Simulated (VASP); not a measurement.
# Which magnetic order does EuZn2As2 take?, part 2 of 4

Aim: compare collinear orders of EuZn2As2. The start is a computed cell from the Materials Project.

VASP 6.6.1, plane waves and PAW; the level of theory is named at each step.

So far. Step 2 (Magnetic order, 5 atoms, start order ferro): The largest moment at the end is 6.73 μB, and the moments of the cell sum to 6.99 μB.

## Step 3: Magnetic order, 10 atoms, start order antiferro q=(0,1/2,0)

This step: PBE, DFT+U (Eu f 6 eV), spin-polarised, from moments of both signs; plane waves and PAW (Eu, Zn, As) (VASP 6.6.1).

System of this step: EuZn2As2. It takes space group P-3m1 (No. 164, trigonal). The conventional cell has a = 4.207 Å, b = 4.207 Å, c = 7.088 Å, α = 90.00°, β = 90.00°, γ = 120.00°. Nearest to Eu lie 6 As at 3.08 Å. Nearest to Zn lie 4 As at 2.53 to 2.59 Å. Nearest to As lie 4 Zn at 2.53 to 2.59 Å and 3 Eu at 3.08 Å. Farther neighbours are not listed.

Input file INCAR:

```
SYSTEM = EuZn2As2
PREC = Accurate
ENCUT = 420
EDIFF = 1E-06
NELM = 150
ISMEAR = -1
SIGMA = 0.15
LREAL = .FALSE.
ALGO = Normal
GGA = PE
NBANDS = 63
ISPIN = 2
MAGMOM = 7 -7 0 0 0 0 0 0 0 0
LDAU = .TRUE.
LDAUTYPE = 2
LDAUL = 3 -1 -1
LDAUU = 6 0 0
LDAUJ = 0 0 0
LDAUPRINT = 1
LASPH = .TRUE.
LMAXMIX = 6
AMIX = 0.2
BMIX = 1E-04
AMIX_MAG = 0.8
BMIX_MAG = 1E-04
LORBIT = 11
LWAVE = .FALSE.
LCHARG = .TRUE.
KPAR = 4
```

Input file POSCAR:

```
EuZn2As2
1.0
    4.2070070711      0.0000000000      0.0000000000
   -4.2070070710      7.2867499948      0.0000000000
    0.0000000000      0.0000000000      7.0875974526
Eu Zn As
2 4 4
Direct
    0.0000000000      0.0000000000      0.0000000000
    0.0000000000      0.5000000000      0.0000000000
    0.6666666700      0.1666666650      0.3675067300
    0.6666666700      0.6666666650      0.3675067300
    0.3333333300      0.3333333350      0.6324932700
    0.3333333300      0.8333333350      0.6324932700
    0.6666666700      0.1666666650      0.7330531300
    0.6666666700      0.6666666650      0.7330531300
    0.3333333300      0.3333333350      0.2669468700
    0.3333333300      0.8333333350      0.2669468700
```

Input file KPOINTS:

```
Automatic mesh
0
Gamma
10 5 6
0 0 0
```

PAW data sets: Eu, Zn and As (PBE family, release 64).

Launch:

```sh
$ mpirun -np 4 vasp_std
```

What it wrote:

```text
[banner, memory and clock lines left out]
running    4 mpi-ranks, on    1 nodes
 distrk:  each k-point on    1 cores,    4 groups
 distr:  one band on    1 cores,    1 groups

 POSCAR found type information on POSCAR EuZnAs
 POSCAR found :  3 types and      10 ions
 LDA part: xc-table for (Slater+PW92), standard interpolation
 POSCAR, INCAR and KPOINTS ok, starting setup
 FFT: planning ... GRIDC
 FFT: planning ... GRID_SOFT
 FFT: planning ... GRID
 WAVECAR not read
 entering main loop
       N       E                     dE             d eps       ncg     rms          rms(c)
DAV:   1     0.800390548182E+03    0.80039E+03   -0.35781E+04 34771   0.461E+03
DAV:   2     0.181352412682E+03   -0.61904E+03   -0.56614E+03 31398   0.618E+02
DAV:   3    -0.139327085394E+02   -0.19529E+03   -0.18848E+03 31233   0.251E+02
DAV:   4    -0.369880391960E+02   -0.23055E+02   -0.22877E+02 39577   0.889E+01
DAV:   5    -0.409976701545E+02   -0.40096E+01   -0.40010E+01 47240   0.301E+01    0.725E+01
DAV:   6    -0.510326363504E+02   -0.10035E+02   -0.13971E+01 41896   0.407E+01    0.345E+01
DAV:   7    -0.513591591236E+02   -0.32652E+00   -0.51445E+00 47568   0.359E+01    0.207E+01
DAV:   8    -0.512665157266E+02    0.92643E-01   -0.92332E-01 45317   0.119E+01    0.145E+01
DAV:   9    -0.512439920489E+02    0.22524E-01   -0.28598E-01 43824   0.795E+00    0.104E+01
DAV:  10    -0.512823074389E+02   -0.38315E-01   -0.26481E-01 36212   0.243E+00    0.558E+00
DAV:  11    -0.512729699891E+02    0.93374E-02   -0.67326E-02 45238   0.397E+00    0.461E+00
DAV:  12    -0.512755979993E+02   -0.26280E-02   -0.32001E-02 37269   0.926E-01    0.408E+00
DAV:  13    -0.512765267560E+02   -0.92876E-03   -0.12309E-02 40828   0.607E-01    0.293E+00
DAV:  14    -0.512759564378E+02    0.57032E-03   -0.68568E-03 38170   0.488E-01    0.166E+00
DAV:  15    -0.512759206094E+02    0.35828E-04   -0.23491E-03 45863   0.554E-01    0.684E-01
DAV:  16    -0.512760279396E+02   -0.10733E-03   -0.10933E-03 36716   0.170E-01    0.431E-01
DAV:  17    -0.512760236480E+02    0.42916E-05   -0.45025E-04 45953   0.148E-01    0.161E-01
DAV:  18    -0.512760274760E+02   -0.38280E-05   -0.14294E-04 37559   0.737E-02    0.141E-01
DAV:  19    -0.512760354245E+02   -0.79485E-05   -0.78270E-05 41820   0.584E-02    0.167E-01
DAV:  20    -0.512760360363E+02   -0.61186E-06   -0.18038E-05 32187   0.257E-02    0.103E-01
DAV:  21    -0.512760363799E+02   -0.34354E-06   -0.52942E-06 27486   0.299E-02
   1 F= -.51276036E+02 E0= -.51255637E+02  d E =-.407991E-01  mag=     0.0000
```

Wall time 9.1 min (4 MPI ranks of AMD EPYC 9R45, shared host); peak memory 5.3 GiB; 34 min of CPU time.

From OUTCAR (step 3):

```text
  LATTYP: Found a simple orthorhombic cell.
 ALAT       =     4.2070070711
 B/A-ratio  =     1.6847125124
 C/A-ratio  =     1.7320508075

 Subroutine GETGRP returns: Found  4 space group operations
 (whereof  4 operations were pure point group operations)

The static configuration has the point symmetry C_2h.

 Found     96 irreducible k-points:

   k-points           NKPTS =     96   k-points in BZ     NKDIM =     96   number of bands    NBANDS=     63

   dimension x,y,z NGX =    28 NGY =   56 NGZ =   48
   dimension x,y,z NGXF=    56 NGYF=  112 NGZF=   96

   ENCUT  =  420.0 eV  30.87 Ry    5.56 a.u.   7.03 14.06 11.84*2*pi/ulx,y,z

   NELECT =     102.0000    total number of electrons

atom =   1  type =  1  l = 3

 onsite density matrix

spin component  1

  0.9722 -0.0000 -0.0001 -0.0008 -0.0000  0.0002 -0.0000
 -0.0000  0.9739 -0.0000 -0.0000  0.0032 -0.0000 -0.0003
 -0.0001 -0.0000  0.9734  0.0000  0.0000  0.0027  0.0000
 -0.0008 -0.0000  0.0000  0.9765 -0.0000  0.0001 -0.0000
 -0.0000  0.0032  0.0000 -0.0000  0.9727  0.0000  0.0003
  0.0002 -0.0000  0.0027  0.0001  0.0000  0.9741  0.0000
 -0.0000 -0.0003  0.0000 -0.0000  0.0003  0.0000  0.9764

spin component  2

  0.0011 -0.0000 -0.0000  0.0009 -0.0000 -0.0000  0.0000
 -0.0000  0.0022  0.0000 -0.0000 -0.0004  0.0000  0.0000
 -0.0000  0.0000  0.0011 -0.0000  0.0000 -0.0004  0.0000
  0.0009 -0.0000 -0.0000  0.0010 -0.0000 -0.0000  0.0000
 -0.0000 -0.0004  0.0000 -0.0000  0.0011 -0.0000  0.0000
 -0.0000  0.0000 -0.0004 -0.0000 -0.0000  0.0022 -0.0000
  0.0000  0.0000  0.0000  0.0000  0.0000 -0.0000  0.0007

 occupancies and eigenvectors

  o =  0.0002  v =  0.0000  0.0000  0.0000  0.0000  0.0000  0.0000  0.0000  0.6754 -0.0000 -0.0058 -0.7375  0.0000 -0.0009  0.0000      0.0000  0.0000  0.0000  0.0000  0.0000  0.0000  0.0000  0.0000  0.0000  0.0000  0.0000  0.0000  0.0000  0.0000
  o =  0.0007  v =  0.0000  0.0000  0.0000  0.0000  0.0000  0.0000  0.0000 -0.0000 -0.0160 -0.0000 -0.0000 -0.0599 -0.0000  0.9981      0.0000  0.0000  0.0000  0.0000  0.0000  0.0000  0.0000  0.0000  0.0000  0.0000  0.0000  0.0000  0.0000  0.0000
  o =  0.0009  v =  0.0000  0.0000  0.0000  0.0000  0.0000  0.0000  0.0000  0.0000  0.2939 -0.0000  0.0000  0.9538 -0.0000  0.0620      0.0000  0.0000  0.0000  0.0000  0.0000  0.0000  0.0000  0.0000  0.0000  0.0000  0.0000  0.0000  0.0000  0.0000
  o =  0.0010  v =  0.0000  0.0000  0.0000  0.0000  0.0000  0.0000  0.0000  0.0119  0.0000  0.9589  0.0030  0.0000  0.2836  0.0000      0.0000  0.0000  0.0000  0.0000  0.0000  0.0000  0.0000  0.0000  0.0000  0.0000  0.0000  0.0000  0.0000  0.0000
  o =  0.0019  v =  0.0000  0.0000  0.0000  0.0000  0.0000  0.0000  0.0000 -0.7366 -0.0000  0.0229 -0.6747  0.0000 -0.0395 -0.0000      0.0000  0.0000  0.0000  0.0000  0.0000  0.0000  0.0000  0.0000  0.0000  0.0000  0.0000  0.0000  0.0000  0.0000
  o =  0.0023  v =  0.0000  0.0000  0.0000  0.0000  0.0000  0.0000  0.0000  0.0333  0.0000  0.2829  0.0294 -0.0000 -0.9581  0.0000      0.0000  0.0000  0.0000  0.0000  0.0000  0.0000  0.0000  0.0000  0.0000  0.0000  0.0000  0.0000  0.0000  0.0000
  o =  0.0023  v =  0.0000  0.0000  0.0000  0.0000  0.0000  0.0000  0.0000  0.0000 -0.9557  0.0000  0.0000  0.2943 -0.0000  0.0024      0.0000  0.0000  0.0000  0.0000  0.0000  0.0000  0.0000  0.0000  0.0000  0.0000  0.0000  0.0000  0.0000  0.0000
  o =  0.9700  v =  0.0000 -0.6399 -0.0000 -0.0000  0.7658  0.0000 -0.0643  0.0000  0.0000  0.0000  0.0000  0.0000  0.0000  0.0000      0.0000  0.0000  0.0000  0.0000  0.0000  0.0000  0.0000  0.0000  0.0000  0.0000  0.0000  0.0000  0.0000  0.0000
  o =  0.9710  v =  0.1567 -0.0000  0.7425  0.0296  0.0000 -0.6506 -0.0000  0.0000  0.0000  0.0000  0.0000  0.0000  0.0000  0.0000      0.0000  0.0000  0.0000  0.0000  0.0000  0.0000  0.0000  0.0000  0.0000  0.0000  0.0000  0.0000  0.0000  0.0000
  o =  0.9721  v =  0.9696  0.0000 -0.1335  0.1846 -0.0000  0.0896  0.0000  0.0000  0.0000  0.0000  0.0000  0.0000  0.0000  0.0000      0.0000  0.0000  0.0000  0.0000  0.0000  0.0000  0.0000  0.0000  0.0000  0.0000  0.0000  0.0000  0.0000  0.0000
  o =  0.9764  v = -0.0554  0.0000 -0.6443  0.1844  0.0000 -0.7402  0.0000  0.0000  0.0000  0.0000  0.0000  0.0000  0.0000  0.0000      0.0000  0.0000  0.0000  0.0000  0.0000  0.0000  0.0000  0.0000  0.0000  0.0000  0.0000  0.0000  0.0000  0.0000
  o =  0.9765  v = -0.0000 -0.0904 -0.0000  0.0000 -0.1581 -0.0000 -0.9833  0.0000  0.0000  0.0000  0.0000  0.0000  0.0000  0.0000      0.0000  0.0000  0.0000  0.0000  0.0000  0.0000  0.0000  0.0000  0.0000  0.0000  0.0000  0.0000  0.0000  0.0000
  o =  0.9766  v =  0.0000 -0.7631 -0.0000 -0.0000 -0.6234 -0.0000  0.1704  0.0000  0.0000  0.0000  0.0000  0.0000  0.0000  0.0000      0.0000  0.0000  0.0000  0.0000  0.0000  0.0000  0.0000  0.0000  0.0000  0.0000  0.0000  0.0000  0.0000  0.0000
  o =  0.9766  v =  0.1797  0.0000 -0.1259 -0.9649  0.0000 -0.1443 -0.0000  0.0000  0.0000  0.0000  0.0000  0.0000  0.0000  0.0000      0.0000  0.0000  0.0000  0.0000  0.0000  0.0000  0.0000  0.0000  0.0000  0.0000  0.0000  0.0000  0.0000  0.0000

atom =   2  type =  1  l = 3

 onsite density matrix

spin component  1

spin component  2

 occupancies and eigenvectors

[...]
o =  0.9764  v =  0.0000  0.0000  0.0000  0.0000  0.0000  0.0000  0.0000 -0.0554  0.0000 -0.6443  0.1844  0.0000 -0.7402  0.0000      0.0000  0.0000  0.0000  0.0000  0.0000  0.0000  0.0000  0.0000  0.0000  0.0000  0.0000  0.0000  0.0000  0.0000
  o =  0.9765  v =  0.0000  0.0000  0.0000  0.0000  0.0000  0.0000  0.0000 -0.0000 -0.0904 -0.0000  0.0000 -0.1581 -0.0000 -0.9833      0.0000  0.0000  0.0000  0.0000  0.0000  0.0000  0.0000  0.0000  0.0000  0.0000  0.0000  0.0000  0.0000  0.0000
  o =  0.9766  v =  0.0000  0.0000  0.0000  0.0000  0.0000  0.0000  0.0000  0.0000 -0.7631 -0.0000 -0.0000 -0.6234 -0.0000  0.1704      0.0000  0.0000  0.0000  0.0000  0.0000  0.0000  0.0000  0.0000  0.0000  0.0000  0.0000  0.0000  0.0000  0.0000
  o =  0.9766  v =  0.0000  0.0000  0.0000  0.0000  0.0000  0.0000  0.0000  0.1797  0.0000 -0.1259 -0.9649  0.0000 -0.1443 -0.0000      0.0000  0.0000  0.0000  0.0000  0.0000  0.0000  0.0000  0.0000  0.0000  0.0000  0.0000  0.0000  0.0000  0.0000

 E-fermi :   3.6702

 spin component 1
 k-point     1 :       0.0000    0.0000    0.0000
  band No.  band energies     occupation
    ...
     47       2.3321      0.99987
     48       2.4124      0.99977
     49       3.5377      0.70749
     50       3.5478      0.69328
     51       3.5526      0.68653
     52       3.8017      0.29375
     53       3.9427      0.13979
     54       4.2777      0.01712
     55       5.3772      0.00001
     56       5.9791      0.00000
    ...

 k-point     2 :       0.1000   -0.0000    0.0000
  band No.  band energies     occupation
    ...
     47       2.3467      0.99985
     48       2.3771      0.99982
     49       2.7109      0.99833
     50       3.2919      0.92566
     51       3.3144      0.91465
     52       4.4371      0.00598
     53       4.5861      0.00222
     54       4.8495      0.00038
     55       5.6659      0.00000
     56       6.2134      0.00000
    ...

 k-point     3 :       0.2000   -0.0000    0.0000
  band No.  band energies     occupation
    ...
     47       2.3507      0.99985
     48       2.3659      0.99983
     49       2.4421      0.99972
     50       2.8320      0.99627
     51       2.8531      0.99571
     52       4.7633      0.00068
     53       5.3069      0.00002
     54       5.7192      0.00000
     55       6.1903      0.00000
     56       6.2556      0.00000
    ...

 k-point     4 :       0.3000    0.0000    0.0000
  band No.  band energies     occupation
    ...
     47       2.3411      0.99986
     48       2.3673      0.99983
     49       2.4061      0.99978
     50       2.5068      0.99957
     51       2.5199      0.99953
     52       4.3729      0.00915
     53       5.6705      0.00000
     54       5.8490      0.00000
     55       6.2398      0.00000
     56       6.6545      0.00000
    ...

  Total        2.8474926      2.8760430      3.3449543      0.0000000      0.0103427      0.0000000
  in kB       20.9974733     21.2080043     24.6657664      0.0000000      0.0762674      0.0000000
  external PRESSURE =      22.2904147 kB  Pullay stress =       0.0000000 kB

  energy-cutoff  :      420.00
  volume of cell :      217.27
      direct lattice vectors                 reciprocal lattice vectors
     4.207007071  0.000000000  0.000000000     0.237698673  0.137235393  0.000000000
    -4.207007071  7.286749995  0.000000000     0.000000000  0.137235393  0.000000000
     0.000000000  0.000000000  7.087597453     0.000000000  0.000000000  0.141091534

 POSITION                                       TOTAL-FORCE (eV/Angst)
 -----------------------------------------------------------------------------------
      0.00000      0.00000      0.00000         0.000000      0.000000      0.000000
     -2.10350      3.64337      0.00000         0.000000      0.000000      0.000000
      2.10350      1.21446      2.60474         0.000000      0.000613      0.004856
      0.00000      4.85783      2.60474         0.000000      0.000613      0.004856
     -0.00000      2.42892      4.48286        -0.000000     -0.000613     -0.004856
     -2.10350      6.07229      4.48286        -0.000000     -0.000613     -0.004856
      2.10350      1.21446      5.19559        -0.000000     -0.000897      0.073616
      0.00000      4.85783      5.19559        -0.000000     -0.000897      0.073616
     -0.00000      2.42892      1.89201         0.000000      0.000897     -0.073616
     -2.10350      6.07229      1.89201         0.000000      0.000897     -0.073616
 -----------------------------------------------------------------------------------
    total drift:                                0.000000      0.000000      0.000000

  FREE ENERGIE OF THE ION-ELECTRON SYSTEM (eV)
  ---------------------------------------------------
  free  energy   TOTEN  =       -51.2760363799 eV

  energy  without entropy=      -51.2352372418  energy(sigma->0) =      -51.25563681

 total charge
# of ion       s       p       d       f       tot
--------------------------------------------------
    1        2.033   5.772   0.294   6.820  14.920
    2        2.033   5.772   0.294   6.820  14.920
    3        0.548   0.442   9.758   0.000  10.747
    4        0.548   0.442   9.758   0.000  10.747
    5        0.548   0.442   9.758   0.000  10.747
    6        0.548   0.442   9.758   0.000  10.747
    7        1.205   1.610   0.024   0.000   2.839
    8        1.205   1.610   0.024   0.000   2.839
    9        1.205   1.610   0.024   0.000   2.839
   10        1.205   1.610   0.024   0.000   2.839
--------------------------------------------------
tot         11.077  19.751  39.713  13.641  84.182

 magnetization (x)
# of ion       s       p       d       f       tot
--------------------------------------------------
    1       -0.013  -0.115   0.053   6.803   6.727
    2        0.013   0.115  -0.053  -6.803  -6.727
    3        0.000   0.003  -0.000   0.000   0.003
    4       -0.000  -0.003   0.000   0.000  -0.003
    5       -0.000  -0.003   0.000   0.000  -0.003
    6        0.000   0.003  -0.000   0.000   0.003
    7       -0.001  -0.004   0.001   0.000  -0.004
    8        0.001   0.004  -0.001   0.000   0.004
    9        0.001   0.004  -0.001   0.000   0.004
   10       -0.001  -0.004   0.001   0.000  -0.004
--------------------------------------------------
tot          0.000   0.000  -0.000  -0.000  -0.000

[... 7 further parts left out ...]
```

The magnetic state follows from one typed start and may not be the lowest. The gap is read on the k-mesh alone, so it is an upper bound where the band edges lie off the mesh. The gap is under twice the smearing width, so the edge states are partly filled and the run can't tell a small gap from a semimetal.

This step gave:

| Property | Result |
| --- | --- |
| electronic cycles | 21 |
| electrons | 102 |
| free energy (TOTEN) | -51.2760 eV |
| energy at zero smearing | -51.2556 eV |
| Fermi energy | 3.670 eV |
| metallic | no |
| gap on the k-mesh | 0.1587 eV |
| least direct gap on the k-mesh | 0.2491 eV |

Spin moment in the PAW sphere by atom:

```tsv
atom	spin moment in the PAW sphere (μB)
Eu1	6.73
Eu2	-6.73
Zn3	0.00
Zn4	0.00
Zn5	0.00
Zn6	0.00
As7	0.00
As8	0.00
As9	0.00
As10	0.00
```

Force by atom:

```tsv
atom	x (eV/Å)	y (eV/Å)	z (eV/Å)	size
Eu1	0.0000	0.0000	0.0000	0.0000
Eu2	0.0000	0.0000	0.0000	0.0000
Zn3	0.0000	0.0006	0.0049	0.0049
Zn4	0.0000	0.0006	0.0049	0.0049
Zn5	0.0000	-0.0006	-0.0049	0.0049
Zn6	0.0000	-0.0006	-0.0049	0.0049
As7	0.0000	-0.0009	0.0736	0.0736
As8	0.0000	-0.0009	0.0736	0.0736
As9	0.0000	0.0009	-0.0736	0.0736
As10	0.0000	0.0009	-0.0736	0.0736
```

Spin density in the bc plane at fractional x = 0.333, with atoms of Zn and As within 0.2 Å of it.

Values in units of 1e-2 e/Å³, 11 rows by 16 columns, each cell a mean:
```
 1.8  2.8  1.7  0.6  0.2 -0.1 -0.4 -0.8 -1.8 -2.8 -1.7 -0.7 -0.2  0.1  0.4  0.8
 0.7  1.0  0.7  0.4  0.1  0.0 -0.2 -0.4 -0.7 -1.0 -0.7 -0.4 -0.1  0.0  0.2  0.4
 0.1  0.2  0.2  0.1  0.0  0.0  0.0 -0.1 -0.1 -0.2 -0.2 -0.1  0.0  0.0  0.0  0.1
 0.0  0.0 -0.1 -0.1  0.0  0.0  0.0  0.0  0.0  0.0  0.1  0.1  0.0  0.0  0.0  0.0
 0.0  0.0 -0.1 -0.1  0.0  0.0  0.0  0.0  0.0  0.0  0.1  0.1  0.0  0.0  0.0  0.0
 0.0  0.0  0.0  0.0  0.1  0.0  0.0 -0.1  0.0  0.0  0.0  0.0 -0.1  0.0  0.0  0.1
 0.0  0.0  0.0  0.1  0.0  0.0 -0.1 -0.1  0.0  0.0  0.0 -0.1  0.0  0.0  0.1  0.1
 0.1  0.1  0.1 -0.1 -0.2 -0.1  0.1  0.1 -0.1 -0.1 -0.1  0.1  0.2  0.1 -0.1 -0.1
 0.3  0.3  0.3  0.1  0.0  0.2  0.3  0.0 -0.3 -0.3 -0.3 -0.1  0.0 -0.2 -0.3  0.0
 0.9  1.1  0.9  0.5  0.3  0.1 -0.1 -0.5 -0.9 -1.2 -0.9 -0.5 -0.3 -0.1  0.1  0.5
 2.1  3.2  2.0  0.7  0.2 -0.1 -0.4 -0.9 -2.1 -3.3 -2.0 -0.7 -0.2  0.1  0.4  0.9
```
Columns run along b (8.4 Å), rows up along c (7.1 Å). Atoms in or near the plane, at fractional coordinates: Zn at (0.33, 0.63), Zn at (0.83, 0.63), As at (0.33, 0.27), As at (0.83, 0.27).

Valence density in the bc plane at fractional x = 0.333, with atoms of Zn and As within 0.2 Å of it. It is the smooth field of the valence electrons, not physical close to the nuclei.

Ten steps, logarithmic in the rise over the least value, from '_' (0 e/Å³) to '@' (15 e/Å³), each cell a mean:
```
::::::::::::::......::::::::::::::::::......::::
::::::::::::::......::::::::::::::::::......::::
::::::::::::::::::::::::::::::::::::::::::::::::
::::::::::::::::::::::::::::::::::::::::::::::::
::::::::::::::------::::::::::::::::::------::::
::::::::::--==**##++--::::::::::::--==**##++--::
::::::::::--**@@@@%%==::::::::::::--**@@@@%%==::
::::::::::--**@@@@%%==::::::::::::--**@@@@%%==::
::::::::::::==####**--::::::::::::::==####**--::
::::::::::::----==--::::::::::::::::----==--::::
::::::::::::::----::::::::::::::::::::----::::::
::::::::::::--------::::::::::::::::--------::::
::::::::::------------::::::::::::------------::
::::::::::------::------::::::::::------::------
::::::::::----::__------::::::::::----..__------
::::::::::--------------::::::::::--------------
::::::::::------------::::::::::::------------::
::::::::::::::------::::::::::::::::::------::::
::::::::::::::::::::::::::::::::::::::::::::::::
::::::::::::::::::::::::::::::::::::::::::::::::
```
Columns run along b (8.4 Å), rows up along c (7.1 Å). Atoms in or near the plane, at fractional coordinates: Zn at (0.33, 0.63), Zn at (0.83, 0.63), As at (0.33, 0.27), As at (0.83, 0.27).

The largest moment at the end is 6.73 μB, and the moments of the cell sum to 0.00 μB.

[end of part 2 of 4]

[Lines on the potential files, build, host, timing and source positions are cut from VASP's logs without a mark.]

[Logs are printed without paths, hosts, clocks, repeated set-up lines and the standing remarks that a program may print on its own settings, such as how far it seeks lower states.]

[Hosts, paths, dates, database ids (printed as entryN), source tags and the programs' standing remarks are cut or masked in the printed files.]

[Runs that stopped without an error message from VASP are left out.]

[In band tables of VASP the shares of atoms and orbitals are scaled to a sum of 1 inside the atoms' spheres.]
